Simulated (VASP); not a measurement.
# CaCrF6 (R-3) in VASP: single point with r2SCAN

Aim: the single point of CaCrF6 with r2SCAN.

Everything below comes from runs of VASP 6.6.1. Logs are shortened: lines on timing, memory, paths and dates and some standing lists are left out, and cuts for length are marked.

**1. The cell of the first run**

Symmetry: R-3, No. 148, trigonal system. Conventional cell: a = 4.887 Å, b = 4.887 Å, c = 14.041 Å, α = 90.00°, β = 90.00°, γ = 120.00°. Within 2.4 Å of Cr (site symmetry -3) lie 6 F at 1.81 Å. Ca (site symmetry -3) has 6 F at 2.23 Å within 3.0 Å. Within 2.4 Å of F (site symmetry 1) lie 1 Cr at 1.81 Å and 1 Ca at 2.23 Å.

**2. Single point, r2SCAN, collinear spin, ferromagnetic start**

POSCAR

```
CaCrF6
1.0
    2.4434866288      1.4107476629      4.6803443594
   -2.4434866288      1.4107476629      4.6803443594
    0.0000000000     -2.8214953258      4.6803443594
Cr Ca F
1 1 6
Direct
    0.0000000000      0.0000000000      0.0000000000
    0.5000000000      0.5000000000      0.5000000000
    0.2084277394      0.6083251489      0.9570431800
    0.9570431800      0.2084277394      0.6083251489
    0.6083251489      0.9570431800      0.2084277394
    0.7915722606      0.3916748511      0.0429568200
    0.0429568200      0.7915722606      0.3916748511
    0.3916748511      0.0429568200      0.7915722606
```

INCAR.step1

```
SYSTEM = CaCrF6
PREC = Accurate ; ENCUT = 520
ISMEAR = -1 ; SIGMA = 0.1248
LREAL = .False. ; LASPH = .True.
NELM = 150 ; ISPIN = 2
MAGMOM = 1.78 0 0.01 0.01 0.01 0.01 0.01 0.01 ; LMAXMIX = 4
NBANDS = 46 ; GGA = PE
ALGO = Normal ; EDIFF = 1E-4
LWAVE = .True. ; LCHARG = .False.
```

INCAR.step2

```
SYSTEM = CaCrF6
PREC = Accurate ; ENCUT = 520
EDIFF = 1E-6 ; ISMEAR = -1
SIGMA = 0.1248 ; LREAL = .False.
LASPH = .True. ; NELM = 150
ALGO = Normal ; ISIF = 2
LWAVE = .False. ; LCHARG = .False.
ISPIN = 2 ; MAGMOM = 1.78 0 0.01 0.01 0.01 0.01 0.01 0.01
LORBIT = 11 ; LMAXMIX = 4
METAGGA = R2SCAN ; LMIXTAU = .True.
NBANDS = 46 ; ISTART = 1
```

KPOINTS

```
Automatic mesh
0
Gamma
  4 4 4
  0 0 0
```

Potentials or basis: VASP PAW PBE potentials, release 64 (Cr_pv, Ca_sv, F).

Started as:

```sh
> cat potpaw_PBE.64/Cr_pv/POTCAR potpaw_PBE.64/Ca_sv/POTCAR potpaw_PBE.64/F/POTCAR > POTCAR
> cp INCAR.step1 INCAR
> mpirun -np 1 vasp_std > vasp.out
> cp INCAR.step2 INCAR
> mpirun -np 1 vasp_std > vasp.out
```

OUTCAR:

```text
SYSTEM = CaCrF6
   PREC = Accurate
   ENCUT = 520
   EDIFF = 1E-6
   ISMEAR = -1
   LREAL = .False.
   LASPH = .True.
   NELM = 150
   ISIF = 2
   ISPIN = 2
   LORBIT = 11
   METAGGA = R2SCAN
   ISTART = 1

 ion  position               nearest neighbor table
   1  0.000  0.000  0.000-   3 1.81   6 1.81   5 1.81   8 1.81   7 1.81   4 1.81
   2  0.500  0.500  0.500-   4 2.23   7 2.23   6 2.23   3 2.23   5 2.23   8 2.23
   3  0.208  0.608  0.957-   1 1.81   2 2.23
   4  0.957  0.208  0.608-   1 1.81   2 2.23
   5  0.608  0.957  0.208-   1 1.81   2 2.23
   6  0.792  0.392  0.043-   1 1.81   2 2.23
   7  0.043  0.792  0.392-   1 1.81   2 2.23
   8  0.392  0.043  0.792-   1 1.81   2 2.23

  LATTYP: Found a trigonal (rhomboedric) cell.
 ALAT       =     5.4650214269
 COS(alpha) =     0.6001784566

  Lattice vectors:

 A1 = (   2.4434866288,   1.4107476629,   4.6803443594)
 A2 = (  -2.4434866288,   1.4107476629,   4.6803443594)
 A3 = (   0.0000000000,  -2.8214953258,   4.6803443594)

Analysis of symmetry for initial positions (statically):
=====================================================================
 Subroutine PRICEL returns:
 Original cell was already a primitive cell.

 Routine SETGRP: Setting up the symmetry group for a
 trigonal (rhombohedral) supercell.

 Subroutine GETGRP returns: Found  6 space group operations
 (whereof  6 operations were pure point group operations)
 out of a pool of 12 trial point group operations.

The static configuration has the point symmetry S_6 .

Analysis of symmetry for dynamics (positions and initial velocities):
=====================================================================
 Subroutine PRICEL returns:
 Original cell was already a primitive cell.

 Routine SETGRP: Setting up the symmetry group for a
 trigonal (rhombohedral) supercell.

 Subroutine GETGRP returns: Found  6 space group operations
 (whereof  6 operations were pure point group operations)
 out of a pool of 12 trial point group operations.

The dynamic configuration has the point symmetry S_6 .

Analysis of structural, dynamic, and magnetic symmetry:
=====================================================================
 Subroutine PRICEL returns:
 Original cell was already a primitive cell.

 Routine SETGRP: Setting up the symmetry group for a
 trigonal (rhombohedral) supercell.

 Subroutine GETGRP returns: Found  6 space group operations
 (whereof  6 operations were pure point group operations)
 out of a pool of 12 trial point group operations.

The overall configuration has the point symmetry S_6 .

 Subroutine INISYM returns: Found  6 space group operations
 (whereof  6 operations are pure point group operations),
 and found     1 'primitive' translations

----------------------------------------------------------------------------------------

                                     Primitive cell

  volume of cell :      96.8029

  direct lattice vectors                    reciprocal lattice vectors
     2.443486629  1.410747663  4.680344359     0.204625634  0.118140665  0.071219831
    -2.443486629  1.410747663  4.680344359    -0.204625634  0.118140665  0.071219831
     0.000000000 -2.821495326  4.680344359     0.000000000 -0.236281329  0.071219831

  length of vectors
     5.465021427  5.465021427  5.465021427     0.246781545  0.246781545  0.246781545

  position of ions in fractional coordinates (direct lattice)
     0.000000000  0.000000000  0.000000000
     0.500000000  0.500000000  0.500000000
     0.208427739  0.608325149  0.957043180
     0.957043180  0.208427739  0.608325149
     0.608325149  0.957043180  0.208427739
     0.791572261  0.391674851  0.042956820
     0.042956820  0.791572261  0.391674851
     0.391674851  0.042956820  0.791572261

  ion indices of the primitive-cell ions
   primitive index   ion index
                 1           1
                 2           2
                 3           3
                 4           4
                 5           5
[... 45 lines left out ...]
  0.500000  0.500000  0.500000      1.000000
   k-points           NKPTS =     14   k-points in BZ     NKDIM =     14   number of bands    NBANDS=     46
   number of dos      NEDOS =    301   number of ions     NIONS =      8
   total plane-waves  NPLWV =  74088
   dimension x,y,z NGX =    42 NGY =   42 NGZ =   42
   dimension x,y,z NGXF=    84 NGYF=   84 NGZF=   84
   ions per type =               1   1   6
   NGX,Y,Z   is equivalent  to a cutoff of  12.78, 12.78, 12.78 a.u.
   NGXF,Y,Z  is equivalent  to a cutoff of  25.55, 25.55, 25.55 a.u.
 SYSTEM =  CaCrF6
   PREC   = accura    normal or accurate (medium, high low for compatibility)
   ISTART =      1    job   : 0-new  1-cont  2-samecut
   ICHARG =      0    charge: 1-file 2-atom 10-const
   ISPIN  =      2    spin polarized calculation?
   LNONCOLLINEAR =      F non collinear calculations
   LSORBIT =      F    spin-orbit coupling
   LASPH  =      T    aspherical Exc in radial PAW
   ENCUT  =  520.0 eV  38.22 Ry    6.18 a.u.  10.16 10.16 10.16*2*pi/ulx,y,z
   NELM   =    150;   NELMIN=  2; NELMDL=  0     # of ELM steps
   EDIFF  = 0.1E-05   stopping-criterion for ELM
   LREAL  =      F    real-space projection
   EDIFFG = 0.1E-04   stopping-criterion for IOM
   NSW    =      0    number of steps for IOM
   IBRION =     -1    ionic relax: 0-MD 1-quasi-New 2-CG
   NFREE  =      0    steps in history (QN), initial steepest desc. (CG)
   ISIF   =      2    stress and relaxation
   ISYM   =      2    0-nonsym 1-usesym 2-fastsym
   POTIM  = 0.5000    time-step for ionic-motion
   TEBEG  =    0.0;   TEEND  =   0.0 temperature during run
   PSTRESS=    0.0 pullay stress
   NELECT =      64.0000    total number of electrons
   NUPDOWN=      -1.0000    fix difference up-down
   EMIN   =  10.00;   EMAX   =-10.00  energy-range for DOS
   EFERMI =   0.00;   METHOD = LEGACY
   ISMEAR =    -1;   SIGMA  =   0.12  broadening in eV -4-tet -1-fermi 0-gaus
   EFERMI_NEDOS =   21; number of points for ismear=-14 and -15
   IALGO  =     38    algorithm
   IMIX   =      4    mixing-type and parameters
     AMIX     =   0.40;   BMIX     =  1.00
     AMIX_MAG =   1.60;   BMIX_MAG =  1.00
  volume/ion in A,a.u.               =      12.10        81.66
  Fermi-wavevector in a.u.,A,eV,Ry     =   1.426172  2.695075 27.673812  2.033968
  Thomas-Fermi vector in A             =   2.546478
   LORBIT       =     11    0 simple, 1 ext, 2 COOP (PROOUT), +10 PAW based schemes
   METAGGA = R2SCAN    functional components
   LHFCALC =     F    Hartree Fock is set to
   AEXX    =    0.0000 exact exchange contribution
   IVDW    =     0    specifies the selected vdW correction
   LEPSILON=     F    determine dielectric tensor
   LRPA    =     F    only Hartree local field effects (RPA)
 spin polarized calculation
  energy-cutoff  :      520.00
  volume of cell :       96.80
 maximum number of plane-waves:      2620
 NGX is ok and might be reduce to    42
   NGX = 21   NGY = 21   NGZ = 21

 number of electron      63.9999995 magnetization       1.9999998

 Free energy of the ion-electron system (eV)
  ---------------------------------------------------
  ext. energy  EPLUGINS =         0.00000000
  ---------------------------------------------------
  free energy    TOTEN  =       -66.85972713 eV

  energy without entropy =      -66.77892005  energy(sigma->0) =      -66.81932359

 E-fermi :   0.3568     XC(G=0): -10.4819

 val. band max:        0.0977596766   @ k =   0.5000  -0.0000   0.0000
 cond. band min:       0.5168918127   @ k =   0.0000   0.0000   0.0000
 fundamental gap:      0.4191321361
 Fermi energy:         0.3568233814

 spin component 1

 k-point     1 :       0.0000    0.0000    0.0000
  band No.  band energies     occupation
      1     -46.4399      1.00000
      2     -46.2517      1.00000
      3     -46.2517      1.00000
      4     -38.9265      1.00000
      5     -23.8788      1.00000
      6     -23.2720      1.00000
[... 647 lines left out ...]
     43      10.5386      0.00000
     44      10.5386      0.00000
 Fermi energy:         0.3568233814

 spin component 2

 k-point     1 :       0.0000    0.0000    0.0000
  band No.  band energies     occupation
      1     -44.3095      1.00000
      2     -43.3790      1.00000
      3     -43.3790      1.00000
      4     -38.9219      1.00000
      5     -23.8614      1.00000
      6     -23.2451      1.00000
[... 647 lines left out ...]
     43      10.5575      0.00000
     44      10.5575      0.00000
 [bands above 44 left out]

------------------------ aborting loop because EDIFF is reached ----------------------------------------

  FORCE on cell =-STRESS in cart. coord.  units (eV):
  Direction    XX          YY          ZZ          XY          YZ          ZX
  --------------------------------------------------------------------------------------
  -------------------------------------------------------------------------------------
  Total        3.6260748      3.6260748      3.6766821     -0.0000055      0.0000000     -0.0000000
  in kB       60.0148856     60.0148856     60.8524823     -0.0000910      0.0000000     -0.0000000
  external PRESSURE =      60.2940845 kB  Pullay stress =       0.0000000 kB

 VOLUME and BASIS-vectors are now :
 -----------------------------------------------------------------------------
  energy-cutoff  :      520.00
  volume of cell :       96.80
      direct lattice vectors                 reciprocal lattice vectors
     2.443486629  1.410747663  4.680344359     0.204625634  0.118140665  0.071219831
    -2.443486629  1.410747663  4.680344359    -0.204625634  0.118140665  0.071219831
     0.000000000 -2.821495326  4.680344359     0.000000000 -0.236281329  0.071219831

 POSITION                                       TOTAL-FORCE (eV/Angst)
 -----------------------------------------------------------------------------------
      0.00000      0.00000      0.00000        -0.000000      0.000000      0.000000
      0.00000      0.00000      7.02052        -0.000000      0.000000      0.000000
     -0.97714     -1.54806      8.30198         0.099945     -0.048295     -0.060310
      1.82923     -0.07220      8.30198        -0.008148      0.110702     -0.060310
     -0.85209      1.62026      8.30198        -0.091797     -0.062407     -0.060310
      0.97714      1.54806      5.73906        -0.099945      0.048295      0.060310
     -1.82923      0.07220      5.73906         0.008148     -0.110702      0.060310
      0.85209     -1.62026      5.73906         0.091797      0.062407      0.060310
 -----------------------------------------------------------------------------------
    total drift:                                0.000000     -0.000000      0.000000

  FREE ENERGIE OF THE ION-ELECTRON SYSTEM (eV)
  ---------------------------------------------------
  free  energy   TOTEN  =       -66.8597271338 eV

  energy  without entropy=      -66.7789200474  energy(sigma->0) =      -66.81932359

 total charge

# of ion       s       p       d       tot
------------------------------------------
    1        0.762   6.498   3.916  11.175
    2        2.021   5.881   0.215   8.117
    3        1.747   4.392   0.000   6.139
    4        1.747   4.392   0.000   6.139
    5        1.747   4.392   0.000   6.139
    6        1.747   4.392   0.000   6.139
    7        1.747   4.392   0.000   6.139
    8        1.747   4.392   0.000   6.139
--------------------------------------------------
tot         13.264  38.733   4.130  56.127

 magnetization (x)

# of ion       s       p       d       tot
------------------------------------------
    1        0.246   0.017   1.886   2.149
    2        0.001   0.001   0.003   0.004
    3        0.000   0.003   0.000   0.003
    4        0.000   0.003   0.000   0.003
    5        0.000   0.003   0.000   0.003
    6        0.000   0.003   0.000   0.003
    7        0.000   0.003   0.000   0.003
    8        0.000   0.003   0.000   0.003
--------------------------------------------------
tot          0.248   0.035   1.889   2.172
```

Wall time 14 min (1 thread of Intel Xeon 6975P-C (Granite Rapids), shared host); peak memory 0.43 GiB.

What came out:

* Free energy: -66.8597 eV
* Pressure: 6.0 GPa
* Largest force: 0.126 eV/Å
* Band gap on the k mesh: 0.42 eV, indirect (least direct gap 0.60 eV)
* Net moment: 2.00 μB per cell
* Site moments: Cr +2.15; Ca +0.00; F +0.00 μB
* Valence electrons inside the program's atomic spheres: Cr 11.18; Ca 8.12; F 6.14

Forces on the atoms (eV/Å):
```
Cr   0.000  0.000  0.000
Ca   0.000  0.000  0.000
F    0.100 -0.048 -0.060
F   -0.008  0.111 -0.060
F   -0.092 -0.062 -0.060
F   -0.100  0.048  0.060
F    0.008 -0.111  0.060
F    0.092  0.062  0.060
```

Stress tensor (GPa, compression positive):
```
6.00 0.00 0.00
0.00 6.00 0.00
0.00 0.00 6.09
```

Levels at points of the mesh, in eV from the valence-band top:
Spin up:
| k point | band 29 | band 30 | band 31 | band 32 | band 33 | band 34 | band 35 | band 36 | band 37 | band 38 |
| --- | --- | --- | --- | --- | --- | --- | --- | --- | --- | --- |
| (0.00, 0.00, 0.00) | -2.42 | -2.32 | -2.32 | -0.25 | -0.25 | 0.42 | 0.83 | 3.68 | 3.68 | 7.58 |
| (0.50, 0.00, 0.00) | -2.45 | -2.35 | -2.24 | -0.24 | 0.00 | 0.60 | 0.84 | 3.73 | 3.84 | 8.38 |
| (0.50, 0.50, 0.00) | -2.45 | -2.45 | -2.36 | -0.26 | -0.11 | 0.62 | 0.84 | 3.60 | 3.74 | 8.27 |
| (0.50, 0.50, 0.50) | -2.42 | -2.23 | -2.23 | -0.10 | -0.10 | 0.57 | 0.83 | 3.85 | 3.85 | 8.42 |
Spin down:
| k point | band 28 | band 29 | band 30 | band 31 | band 32 | band 33 | band 34 | band 35 |
| --- | --- | --- | --- | --- | --- | --- | --- | --- |
| (0.00, 0.00, 0.00) | -2.40 | -2.40 | -2.30 | -2.30 | 2.16 | 3.36 | 3.36 | 4.68 |
| (0.50, 0.00, 0.00) | -2.49 | -2.43 | -2.23 | -2.20 | 2.27 | 3.36 | 3.46 | 4.74 |
| (0.50, 0.50, 0.00) | -2.57 | -2.42 | -2.40 | -2.30 | 2.27 | 3.33 | 3.39 | 4.59 |
| (0.50, 0.50, 0.50) | -2.40 | -2.40 | -2.19 | -2.19 | 2.27 | 3.47 | 3.47 | 4.85 |

Caveat: the PAW data sets were made with another functional, which shifts forces and pressure a little; a cell with one magnetic atom can't hold antiferromagnetic order, which such compounds often take. r2SCAN opens gaps a little over a GGA but as a rule still falls short of measured ones.
